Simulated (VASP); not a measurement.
# TePb (Fm-3m) in VASP: vibrations by perturbation theory with LDA

Aim: the vibrations by perturbation theory of TePb with LDA.

Program: VASP 6.6.1. These are calculated values, not measurements. Logs are shortened: lines on timing, memory, paths and dates and some standing lists are left out, and cuts for length are marked.

## (1) The cell of the first run

Symmetry: Fm-3m, No. 225, cubic system. The conventional cell has a = 6.380 Å, b = 6.380 Å, c = 6.380 Å, α = 90.00°, β = 90.00°, γ = 90.00°. Te (site symmetry m-3m) has 6 Pb at 3.19 Å within 4.2 Å. Pb (site symmetry m-3m) has 6 Te at 3.19 Å within 4.2 Å.

## (2) Vibrations by perturbation theory, LDA

Input file INCAR:

```
SYSTEM = TePb
PREC = Accurate ; ENCUT = 520
EDIFF = 1E-8 ; ISMEAR = 0
SIGMA = 0.01 ; LREAL = .False.
LASPH = .True. ; NELM = 60
ALGO = Normal ; ISIF = 2
LWAVE = .False. ; LCHARG = .False.
NBANDS = 17 ; IBRION = 8
NSW = 1 ; LEPSILON = .True.
```

Input file KPOINTS:

```
regular mesh
0
Gamma
  8 8 8
  0 0 0
```

Input file POSCAR:

```
TePb
1.0
   -3.1901959279      0.0000000000      3.1901959279
    0.0000000000      3.1901959279      3.1901959279
   -3.1901959279      3.1901959279      0.0000000000
Te Pb
1 1
Direct
    0.5000000000      0.5000000000      0.5000000000
    0.0000000000      0.0000000000      0.0000000000
```

Potentials or basis: VASP PAW LDA potentials, release 64 (Te, Pb_d).

Run with:

```console
> cat potpaw_LDA.64/Te/POTCAR potpaw_LDA.64/Pb_d/POTCAR > POTCAR
> mpirun -np 1 vasp_std > vasp.out
```

OUTCAR:

```text
SYSTEM = TePb
   PREC = Accurate
   ENCUT = 520
   EDIFF = 1E-8
   ISMEAR = 0
   LREAL = .False.
   LASPH = .True.
   NELM = 60
   ISIF = 2
   IBRION = 8
   NSW = 1
   LEPSILON = .True.

 ion  position               nearest neighbor table
   1  0.500  0.500  0.500-   2 3.19   2 3.19   2 3.19   2 3.19   2 3.19   2 3.19
   2  0.000  0.000  0.000-   1 3.19   1 3.19   1 3.19   1 3.19   1 3.19   1 3.19

  LATTYP: Found a face centered cubic cell.
 ALAT       =     6.3803918558

  Lattice vectors:

 A1 = (  -3.1901959279,   0.0000000000,   3.1901959279)
 A2 = (   0.0000000000,   3.1901959279,   3.1901959279)
 A3 = (  -3.1901959279,   3.1901959279,   0.0000000000)

Analysis of symmetry for initial positions (statically):
=====================================================================
 Subroutine PRICEL returns:
 Original cell was already a primitive cell.

 Routine SETGRP: Setting up the symmetry group for a
 face centered cubic supercell.

 Subroutine GETGRP returns: Found 48 space group operations
 (whereof 48 operations were pure point group operations)
 out of a pool of 48 trial point group operations.

The static configuration has the point symmetry O_h .

Analysis of symmetry for dynamics (positions and initial velocities):
=====================================================================
 Subroutine PRICEL returns:
 Original cell was already a primitive cell.

 Routine SETGRP: Setting up the symmetry group for a
 face centered cubic supercell.

 Subroutine GETGRP returns: Found 48 space group operations
 (whereof 48 operations were pure point group operations)
 out of a pool of 48 trial point group operations.

The dynamic configuration has the point symmetry O_h .

 Subroutine INISYM returns: Found 48 space group operations
 (whereof 48 operations are pure point group operations),
 and found     1 'primitive' translations

----------------------------------------------------------------------------------------

                                     Primitive cell

  volume of cell :      64.9355

  direct lattice vectors                    reciprocal lattice vectors
    -3.190195928  0.000000000  3.190195928    -0.156730186 -0.156730186  0.156730186
     0.000000000  3.190195928  3.190195928     0.156730186  0.156730186  0.156730186
    -3.190195928  3.190195928  0.000000000    -0.156730186  0.156730186 -0.156730186

  length of vectors
     4.511618348  4.511618348  4.511618348     0.271464645  0.271464645  0.271464645

  position of ions in fractional coordinates (direct lattice)
     0.500000000  0.500000000  0.500000000
     0.000000000  0.000000000  0.000000000

  ion indices of the primitive-cell ions
   primitive index   ion index
                 1           1
                 2           2

----------------------------------------------------------------------------------------

 KPOINTS: regular mesh

Automatic generation of k-mesh.
 Grid dimensions read from file:
 generate k-points for:    8    8    8

 Generating k-lattice:

  Cartesian coordinates                     Fractional coordinates (reciprocal lattice)
    -0.019591273 -0.019591273  0.019591273     0.125000000  0.000000000  0.000000000
     0.019591273  0.019591273  0.019591273     0.000000000  0.125000000  0.000000000
    -0.019591273  0.019591273 -0.019591273     0.000000000  0.000000000  0.125000000

  Length of vectors
     0.033933081  0.033933081  0.033933081

  Shift w.r.t. Gamma in fractional coordinates (k-lattice)
     0.000000000  0.000000000  0.000000000

 Subroutine IBZKPT returns following result:
 ===========================================

 Found     29 irreducible k-points:

 Following reciprocal coordinates:
[... 586 lines left out ...]
  energy-cutoff  :      520.00
  volume of cell :       64.94
      direct lattice vectors                 reciprocal lattice vectors
    -3.190195928  0.000000000  3.190195928    -0.156730186 -0.156730186  0.156730186
     0.000000000  3.190195928  3.190195928     0.156730186  0.156730186  0.156730186
    -3.190195928  3.190195928  0.000000000    -0.156730186  0.156730186 -0.156730186

 POSITION                                       TOTAL-FORCE (eV/Angst)
 -----------------------------------------------------------------------------------
     -3.19020      3.19020      3.19020         0.000000      0.000000      0.000000
      0.00000      0.00000      0.00000         0.000000      0.000000      0.000000
 -----------------------------------------------------------------------------------
    total drift:                               -0.000000     -0.000000      0.000000

  FREE ENERGIE OF THE ION-ELECTRON SYSTEM (eV)
  ---------------------------------------------------
  free  energy   TOTEN  =        -8.7746897649 eV

  energy  without entropy=       -8.7746897649  energy(sigma->0) =       -8.77468976

 HEAD OF MICROSCOPIC STATIC DIELECTRIC TENSOR (INDEPENDENT PARTICLE, excluding Hartree and local field effects)
 ------------------------------------------------------
          36.764737    -0.000000    -0.000000
          -0.000000    36.764737     0.000000
          -0.000000     0.000000    36.764737
 ------------------------------------------------------

 Free energy of the ion-electron system (eV)
  ---------------------------------------------------
  ---------------------------------------------------
  free energy    TOTEN  =        -6.45552802 eV

  energy without entropy =       -6.45552802

------------------------ aborting loop because EDIFF is reached ----------------------------------------

--------------------------------------- Ionic step        2  -------------------------------------------

------------------------ aborting loop because EDIFF is reached ----------------------------------------

--------------------------------------- Ionic step        3  -------------------------------------------

------------------------ aborting loop because EDIFF is reached ----------------------------------------

 PIEZOELECTRIC TENSOR FIELD DIRECTION 3  (e Angst)
 -----------------------------------------------------------------------------
     0.01609  0.00000  0.00000           (  0.00002  0.00000  0.00000)
     0.00000  0.01609  0.00000           (  0.00000  0.00002  0.00000)
     0.00000  0.00000 -0.01930           (  0.00000  0.00000 -0.00001)

 PIEZOELECTRIC TENSOR FIELD DIRECTION 3  (C/m^2)
 -----------------------------------------------------------------------------
     0.00397  0.00000  0.00000
     0.00000  0.00397  0.00000
     0.00000  0.00000 -0.00476

--------------------------------------- Ionic step        4  -------------------------------------------

------------------------ aborting loop because EDIFF is reached ----------------------------------------

[... ionic steps 5 to 6 ...]

--------------------------------------- Ionic step        7  -------------------------------------------

 Free energy of the ion-electron system (eV)
  ---------------------------------------------------
  ---------------------------------------------------
  free energy    TOTEN  =        -0.33707704 eV

  energy without entropy =       -0.33707704

------------------------ aborting loop because EDIFF is reached ----------------------------------------

 INTERNAL STRAIN TENSOR  FOR ION    2  DIRECTION 1   (eV/Angst):
 -----------------------------------------------------------------------------
     0.00593 -0.00000 -0.00000
     0.00000 -0.00123 -0.00000
     0.00000 -0.00000 -0.00123

 MACROSCOPIC STATIC DIELECTRIC TENSOR (including local field effects in DFT)
 ------------------------------------------------------
          35.503650     0.000000    -0.000000
           0.000000    35.503650    -0.000000
           0.000000    -0.000000    35.503650
 ------------------------------------------------------

 PIEZOELECTRIC TENSOR (including local field effects)  for field in x, y, z        (e  Angst)
          XX          YY          ZZ          XY          YZ          ZX
  --------------------------------------------------------------------------------
  x     0.00000     0.00000     0.00000     0.00000     0.00000     0.00000
  y     0.00000     0.00000     0.00000     0.00000     0.00000     0.00000
  z     0.00000     0.00000     0.00000     0.00000     0.00000     0.00000

 PIEZOELECTRIC TENSOR (including local field effects)  for field in x, y, z        (C/m^2)
          XX          YY          ZZ          XY          YZ          ZX
  --------------------------------------------------------------------------------
  x     0.00000     0.00000     0.00000     0.00000     0.00000     0.00000
  y     0.00000     0.00000     0.00000     0.00000     0.00000     0.00000
  z     0.00000     0.00000     0.00000     0.00000     0.00000     0.00000

 BORN EFFECTIVE CHARGES (including local field effects) (in |e|, cummulative output)
 ---------------------------------------------------------------------------------
 ion    1
    1    -5.91220     0.00000     0.00000
    2     0.00000    -5.91220     0.00000
    3     0.00000     0.00000    -5.91220
 ion    2
    1     5.91220     0.00000     0.00000
    2     0.00000     5.91220     0.00000
    3     0.00000     0.00000     5.91220

 INTERNAL STRAIN TENSOR FOR ION    2 for displacements in x,y,z  (eV/Angst):
          X           Y           Z          XY          YZ          ZX
  --------------------------------------------------------------------------------
  x     0.00000     0.00000     0.00000     0.00000     0.00000     0.00000
  y     0.00000     0.00000     0.00000     0.00000     0.00000     0.00000
  z     0.00000     0.00000     0.00000     0.00000     0.00000     0.00000

 SECOND DERIVATIVES (NOT SYMMETRIZED)
 ------------------------------------
               1X          1Y          1Z          2X          2Y          2Z
  1X    -0.575488    0.000000    0.000000    0.575488    0.000000    0.000000
  1Y     0.000000   -0.575488    0.000000    0.000000    0.575488    0.000000
  1Z     0.000000    0.000000   -0.575488    0.000000    0.000000    0.575488
  2X     0.579580    0.000000    0.000000   -0.579580    0.000000    0.000000
  2Y     0.000000    0.579580    0.000000    0.000000   -0.579580    0.000000
  2Z     0.000000    0.000000    0.579580    0.000000    0.000000   -0.579580

 Eigenvectors and eigenvalues of the dynamical matrix
 ----------------------------------------------------

   1 f  =    1.336379 THz     8.396718 2PiTHz   44.576810 cm-1     5.526818 meV
             X         Y         Z           dx          dy          dz
     -3.190196  3.190196  3.190196     0.000000    0.785623    0.000000
      0.000000  0.000000  0.000000     0.000000   -0.618705    0.000000
[... 21 lines left out ...]
   6 f/i=    0.002301 THz     0.014457 2PiTHz    0.076748 cm-1     0.009515 meV
             X         Y         Z           dx          dy          dz
     -3.190196  3.190196  3.190196     0.000000    0.000000   -0.618705
      0.000000  0.000000  0.000000     0.000000    0.000000   -0.785623

--------------------------------------------------------------------------------------------------------

 MACROSCOPIC STATIC DIELECTRIC TENSOR IONIC CONTRIBUTION
 ------------------------------------------------------
         168.655981    -0.000000     0.000000
           0.000000   168.655981    -0.000000
           0.000000    -0.000000   168.655981
 ------------------------------------------------------

 ELASTIC MODULI CONTR FROM IONIC RELAXATION (kBar)
 Direction    XX          YY          ZZ          XY          YZ          ZX
 --------------------------------------------------------------------------------
 XX           0.0000      0.0000      0.0000      0.0000      0.0000      0.0000
 YY           0.0000      0.0000      0.0000      0.0000      0.0000      0.0000
 ZZ           0.0000      0.0000      0.0000      0.0000      0.0000      0.0000
 XY           0.0000      0.0000      0.0000      0.0000      0.0000      0.0000
 YZ           0.0000      0.0000      0.0000      0.0000      0.0000      0.0000
 ZX           0.0000      0.0000      0.0000      0.0000      0.0000      0.0000
 --------------------------------------------------------------------------------

 PIEZOELECTRIC TENSOR IONIC CONTR  for field in x, y, z        (C/m^2)
          XX          YY          ZZ          XY          YZ          ZX
  --------------------------------------------------------------------------------
  x     0.00000     0.00000     0.00000     0.00000     0.00000     0.00000
  y     0.00000     0.00000     0.00000     0.00000     0.00000     0.00000
  z     0.00000     0.00000     0.00000     0.00000     0.00000     0.00000
```

Run time: 25 min. Hardware: 1 thread of AMD EPYC 7R13 (Zen 3), shared host; peak memory 0.31 GiB.

Results:

```
Electronic dielectric tensor (diagonal)                 : 35.50
Born charges (mean of the diagonal)                     : Te -5.91; Pb +5.91 e
Highest phonon frequency at Γ, LO-TO splitting left out : 45 cm⁻¹
```

Phonon frequencies in cm⁻¹ (negative: imaginary):
```
              q point     frequencies
(0.000, 0.000, 0.000)  0 0 0 45 45 45
```

Electronic dielectric tensor:
```
35.50  0.00  0.00
 0.00 35.50  0.00
 0.00  0.00 35.50
```

Born effective charge tensors (e):
atom 1, Te
```
-5.91  0.00  0.00
 0.00 -5.91  0.00
 0.00  0.00 -5.91
```
atom 2, Pb
```
5.91 0.00 0.00
0.00 5.91 0.00
0.00 0.00 5.91
```

Caveat: spin-orbit coupling is left out, which moves the levels of the heavy elements.
